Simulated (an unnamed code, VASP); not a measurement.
# Cross-check of TiC between VASP and the unnamed code

Aim: how closely do two programs agree when they are given the same cell, functional and k mesh? The cell is taken from a series of runs on this material, whose earlier steps may have relaxed, scaled, displaced or heated it; both programs get it as it stands.

Method: plane waves, with VASP 6.6.1 beside it; PBEsol, in the unnamed code.

## Step 1: Set-up

Symmetry: Fm-3m, No. 225, cubic system. Conventional cell: a = 4.272 Å, b = 4.272 Å, c = 4.272 Å, α = 90.00°, β = 90.00°, γ = 90.00°. Ti has 6 C at 2.14 Å nearest. C has 6 Ti at 2.14 Å nearest. Farther neighbours are not listed.

## Step 2: VASP: zone-centre phonons, PBEsol

Second derivatives magnify differences that forces hide, and they need a tight electronic threshold.

Lines of VASP's logs that name or quote its potential files are left out.

INCAR

```
SYSTEM = TiC
PREC = Accurate
ENCUT = 600
EDIFF = 1E-08
NELM = 120
ISMEAR = 1
SIGMA = 0.2
LREAL = .FALSE.
ALGO = Normal
GGA = PS
NBANDS = 14
LASPH = .TRUE.
LORBIT = 11
LWAVE = .FALSE.
LCHARG = .FALSE.
ISIF = 2
IBRION = 8
GGA_COMPAT = .FALSE.
KPAR = 2
```

POSCAR

```
TiC
1.0
    0.0000000000      2.1358365578      2.1358365578
    2.1358365578      0.0000000000      2.1358365578
    2.1358365578      2.1358365578      0.0000000000
Ti C
1 1
Direct
    0.0000000000      0.0000000000      0.0000000000
    0.5000000000      0.5000000000      0.5000000000
```

KPOINTS

```
Automatic mesh
0
Gamma
16 16 16
0 0 0
```

Potentials, in the order of the species: Ti_sv and C (PBE family, release 64).

Run with:

```sh
$ mpirun -np 2 vasp_std
```

Numbers of over 12 decimals in the logs are rounded to 6 here.

The program printed:

```text
[banner, memory and clock lines left out]
running    2 mpi-ranks, on    1 nodes
 distrk:  each k-point on    1 cores,    2 groups
 distr:  one band on    1 cores,    1 groups

 POSCAR found type information on POSCAR TiC
 POSCAR found :  2 types and       2 ions
|                                                                             |
|               ----> ADVICE to this user running VASP <----                  |
|                                                                             |
|     You enforced a specific xc type in the INCAR file but a different       |
|     [... a line on the potential file left out ...]
|     I HOPE YOU KNOW WHAT YOU ARE DOING!                                     |
|                                                                             |

 LDA part: xc-table for (Slater+PW92), standard interpolation
 POSCAR, INCAR and KPOINTS ok, starting setup
 FFT: planning ... GRIDC
 FFT: planning ... GRID_SOFT
 FFT: planning ... GRID
 WAVECAR not read
 entering main loop
       N       E                     dE             d eps       ncg     rms          rms(c)
DAV:   1     0.126646021139E+03    0.12665E+03   -0.89081E+03  4060   0.152E+03
DAV:   2    -0.164613064642E+02   -0.14311E+03   -0.13474E+03  4330   0.369E+02
DAV:   3    -0.247736464900E+02   -0.83123E+01   -0.81407E+01  5442   0.863E+01
DAV:   4    -0.251080754051E+02   -0.33443E+00   -0.33425E+00  5062   0.156E+01
DAV:   5    -0.251155988379E+02   -0.75234E-02   -0.75230E-02  5406   0.211E+00    0.193E+01
DAV:   6    -0.203155366022E+02    0.48001E+01   -0.12344E+01  5814   0.603E+01    0.657E+00
DAV:   7    -0.198340112697E+02    0.48153E+00   -0.19381E+00  4954   0.209E+01    0.541E+00
DAV:   8    -0.198012467275E+02    0.32765E-01   -0.11579E-01  4560   0.441E+00    0.293E+00
DAV:   9    -0.198010689007E+02    0.17783E-03   -0.88196E-02  4990   0.340E+00    0.841E-01
DAV:  10    -0.197993909489E+02    0.16780E-02   -0.92539E-03  5588   0.135E+00    0.671E-01
DAV:  11    -0.197976783540E+02    0.17126E-02   -0.49144E-03  4336   0.105E+00    0.965E-02
DAV:  12    -0.197976658708E+02    0.12483E-04   -0.33191E-04  4612   0.238E-01    0.235E-02
DAV:  13    -0.197976586169E+02    0.72540E-05   -0.12816E-05  5760   0.437E-02    0.489E-03
DAV:  14    -0.197976580864E+02    0.53049E-06   -0.37694E-07  5704   0.932E-03    0.272E-03
DAV:  15    -0.197976580049E+02    0.81446E-07   -0.84424E-08  5230   0.181E-03    0.183E-04
DAV:  16    -0.197976580068E+02   -0.18510E-08   -0.31340E-09  2852   0.599E-04
   1 F= -.19797658E+02 E0= -.19797531E+02  d E =-.380419E-03
 Linear response reoptimize wavefunctions to high precision
DAV:   1    -0.197976580040E+02    0.27530E-08   -0.68998E-10  2936   0.303E-04
DAV:   2    -0.197976580040E+02   -0.24556E-10   -0.11376E-10  2372   0.100E-04
 Linear response DOF=           2
 Linear response progress:
  Degree of freedom:   1/  2
       N       E                     dE             d eps       ncg     rms          rms(c)
RMM:   1    -0.692187435948E+00   -0.69219E+00    0.58738E+00  9862   0.138E+02
RMM:   2    -0.664553340542E+00    0.27634E-01   -0.24355E-01 16577   0.501E+00    0.234E-01
RMM:   3    -0.663089137751E+00    0.14642E-02   -0.18841E-02 19464   0.118E+00    0.116E-01
RMM:   4    -0.662294064633E+00    0.79507E-03   -0.78287E-03 21272   0.527E-01    0.220E-02
RMM:   5    -0.662859845482E+00   -0.56578E-03   -0.12450E-03 22482   0.211E-01    0.104E-02
RMM:   6    -0.663188269827E+00   -0.32842E-03   -0.33718E-04 22543   0.923E-02    0.761E-03
RMM:   7    -0.663664522513E+00   -0.47625E-03   -0.80026E-05 20317   0.485E-02    0.520E-03
RMM:   8    -0.663583210356E+00    0.81312E-04   -0.38944E-05 22215   0.245E-02    0.724E-04
RMM:   9    -0.663547152364E+00    0.36058E-04   -0.21614E-05 22627   0.139E-02    0.903E-04
RMM:  10    -0.663575997182E+00   -0.28845E-04   -0.14652E-05 22106   0.824E-03    0.242E-04
RMM:  11    -0.663588316564E+00   -0.12319E-04   -0.12207E-05 22687   0.547E-03    0.324E-05
RMM:  12    -0.663587872957E+00    0.44361E-06   -0.97171E-06 23761   0.378E-03    0.757E-05
RMM:  13    -0.663590988533E+00   -0.31156E-05   -0.82704E-06 21642   0.287E-03    0.288E-05
RMM:  14    -0.663591845480E+00   -0.85695E-06   -0.61498E-06 23347   0.222E-03    0.246E-05
RMM:  15    -0.663591571038E+00    0.27444E-06   -0.50194E-06 22395   0.181E-03    0.512E-05
RMM:  16    -0.663591891837E+00   -0.32080E-06   -0.43023E-06 22171   0.150E-03    0.533E-05
RMM:  17    -0.663592454528E+00   -0.56269E-06   -0.35631E-06 20571   0.129E-03    0.444E-05
RMM:  18    -0.663592509695E+00   -0.55167E-07   -0.31151E-06 23668   0.110E-03    0.497E-05
 first order change of Fermi-energy   0.61309E-04
 force on displaced ion       1 direction 1 : -11.033   0.000   0.000
 Linear response progress:
  Degree of freedom:   2/  2
       N       E                     dE             d eps       ncg     rms          rms(c)
RMM:   1    -0.125218061091E+00   -0.12522E+00   -0.42585E-02 21097   0.228E+00
RMM:   2    -0.116554825102E+00    0.86632E-02   -0.55129E-03 19041   0.556E-01    0.138E-01
RMM:   3    -0.117228107603E+00   -0.67328E-03   -0.18719E-03 19684   0.237E-01    0.644E-02
RMM:   4    -0.118228335965E+00   -0.10002E-02   -0.69767E-04 20207   0.145E-01    0.150E-02
RMM:   5    -0.118360920237E+00   -0.13258E-03   -0.15009E-04 22684   0.580E-02    0.262E-03
RMM:   6    -0.118348082127E+00    0.12838E-04   -0.19229E-05 22177   0.233E-02    0.121E-03
RMM:   7    -0.118349972077E+00   -0.18900E-05   -0.40690E-06 22883   0.110E-02    0.446E-04
RMM:   8    -0.118349837520E+00    0.13456E-06   -0.82766E-07 22930   0.531E-03    0.273E-04
RMM:   9    -0.118349240463E+00    0.59706E-06   -0.44457E-07 22925   0.280E-03    0.137E-04
RMM:  10    -0.118348881984E+00    0.35848E-06   -0.64923E-07 23048   0.150E-03    0.622E-05
RMM:  11    -0.118348671731E+00    0.21025E-06   -0.11188E-07 22899   0.783E-04    0.565E-05
RMM:  12    -0.118348757925E+00   -0.86194E-07   -0.12940E-07 22243   0.438E-04    0.656E-06
RMM:  13    -0.118348766656E+00   -0.87312E-08   -0.28508E-08 23530   0.236E-04    0.149E-05
 first order change of Fermi-energy   0.28385E-03
 force on displaced ion       2 direction 1 : -11.003   0.000   0.000
 Linear response finished
```

Parts of OUTCAR (step 2):

```text
ion  position               nearest neighbor table
   1  0.000  0.000  0.000-   2 2.14   2 2.14   2 2.14   2 2.14   2 2.14   2 2.14
   2  0.500  0.500  0.500-   1 2.14   1 2.14   1 2.14   1 2.14   1 2.14   1 2.14

  LATTYP: Found a face centered cubic cell.
 ALAT       =     4.2716731156

 Subroutine GETGRP returns: Found 48 space group operations
 (whereof 48 operations were pure point group operations)

The static configuration has the point symmetry O_h .

 Found    145 irreducible k-points:

   k-points           NKPTS =    145   k-points in BZ     NKDIM =    145   number of bands    NBANDS=     14

   dimension x,y,z NGX =    24 NGY =   24 NGZ =   24
   dimension x,y,z NGXF=    48 NGYF=   48 NGZF=   48

   ENCUT  =  600.0 eV  44.10 Ry    6.64 a.u.   6.03  6.03  6.03*2*pi/ulx,y,z

   NELECT =      16.0000    total number of electrons

 k-points in reciprocal lattice and weights: Automatic mesh
   0.00000000  0.00000000  0.00000000       0.000
   0.06250000  0.00000000  0.00000000       0.002
   0.12500000  0.00000000  0.00000000       0.002
   0.18750000  0.00000000  0.00000000       0.002
   0.25000000  0.00000000  0.00000000       0.002
   0.31250000  0.00000000  0.00000000       0.002
   0.37500000  0.00000000  0.00000000       0.002
   0.43750000  0.00000000  0.00000000       0.002
   0.50000000  0.00000000  0.00000000       0.001
[...]
-0.31250000  0.50000000  0.18750000       0.003
  -0.25000000  0.50000000  0.25000000       0.001

 average (electrostatic) potential at core
       1 -70.3234       2 -44.0977

  Total        0.5247631      0.5247631      0.5247631      0.0000000     -0.0000000      0.0000000
  in kB       43.1459269     43.1459269     43.1459269      0.0000000     -0.0000000      0.0000000
  external PRESSURE =      43.1459269 kB  Pullay stress =       0.0000000 kB

  energy-cutoff  :      600.00
  volume of cell :       19.49
      direct lattice vectors                 reciprocal lattice vectors
     0.000000000  2.135836558  2.135836558    -0.234100310  0.234100310  0.234100310
     2.135836558  0.000000000  2.135836558     0.234100310 -0.234100310  0.234100310
     2.135836558  2.135836558  0.000000000     0.234100310  0.234100310 -0.234100310

 POSITION                                       TOTAL-FORCE (eV/Angst)
 -----------------------------------------------------------------------------------
      0.00000      0.00000      0.00000         0.000000      0.000000      0.000000
      2.13584      2.13584      2.13584         0.000000      0.000000      0.000000
 -----------------------------------------------------------------------------------
    total drift:                                0.000000     -0.000000     -0.000000

 Eigenvectors and eigenvalues of the dynamical matrix
 ----------------------------------------------------

   1 f  =   16.739021 THz   105.174369 2PiTHz  558.353629 cm-1    69.226996 meV
             X         Y         Z           dx          dy          dz
      0.000000  0.000000  0.000000    -0.000000    0.448316   -0.000000
      2.135837  2.135837  2.135837     0.000000   -0.893875   -0.000000

   2 f  =   16.739021 THz   105.174369 2PiTHz  558.353629 cm-1    69.226996 meV
             X         Y         Z           dx          dy          dz
      0.000000  0.000000  0.000000     0.000000    0.000000   -0.448316
      2.135837  2.135837  2.135837     0.000000    0.000000    0.893875

   3 f  =   16.739021 THz   105.174369 2PiTHz  558.353629 cm-1    69.226996 meV
             X         Y         Z           dx          dy          dz
      0.000000  0.000000  0.000000     0.448316    0.000000   -0.000000
      2.135837  2.135837  2.135837    -0.893875   -0.000000   -0.000000

   4 f/i=    0.009182 THz     0.057693 2PiTHz    0.306284 cm-1     0.037974 meV
             X         Y         Z           dx          dy          dz
      0.000000  0.000000  0.000000     0.083932   -0.164322   -0.874624
      2.135837  2.135837  2.135837     0.042096   -0.082414   -0.438660

   5 f/i=    0.009182 THz     0.057693 2PiTHz    0.306284 cm-1     0.037974 meV
             X         Y         Z           dx          dy          dz
      0.000000  0.000000  0.000000     0.320026   -0.814162    0.183674
      2.135837  2.135837  2.135837     0.160507   -0.408336    0.092120

   6 f/i=    0.009182 THz     0.057693 2PiTHz    0.306284 cm-1     0.037974 meV
             X         Y         Z           dx          dy          dz
      0.000000  0.000000  0.000000     0.830392    0.330380    0.017617
      2.135837  2.135837  2.135837     0.416477    0.165699    0.008836

 ELASTIC MODULI CONTR FROM IONIC RELAXATION (kBar)
 Direction    XX          YY          ZZ          XY          YZ          ZX
 --------------------------------------------------------------------------------
 XX           0.0000      0.0000      0.0000      0.0000      0.0000      0.0000
 YY           0.0000      0.0000      0.0000      0.0000      0.0000      0.0000
 ZZ           0.0000      0.0000      0.0000      0.0000      0.0000      0.0000
 XY           0.0000      0.0000      0.0000      0.0000      0.0000      0.0000
 YZ           0.0000      0.0000      0.0000      0.0000      0.0000      0.0000
 ZX           0.0000      0.0000      0.0000      0.0000      0.0000      0.0000
 --------------------------------------------------------------------------------
```

(Continued in part 2 of 2.)

[Lines on the potential files, build, host, timing and source positions are cut from VASP's logs without a mark.]

[Logs are printed without paths, hosts, clocks, repeated set-up lines and the standing remarks that a program may print on its own settings, such as how far it seeks lower states.]

[Hosts, paths, dates, database ids (printed as entryN), source tags and the programs' standing remarks are cut or masked in the printed files.]

[VASP runs that did not converge can be left out without a line of their own.]
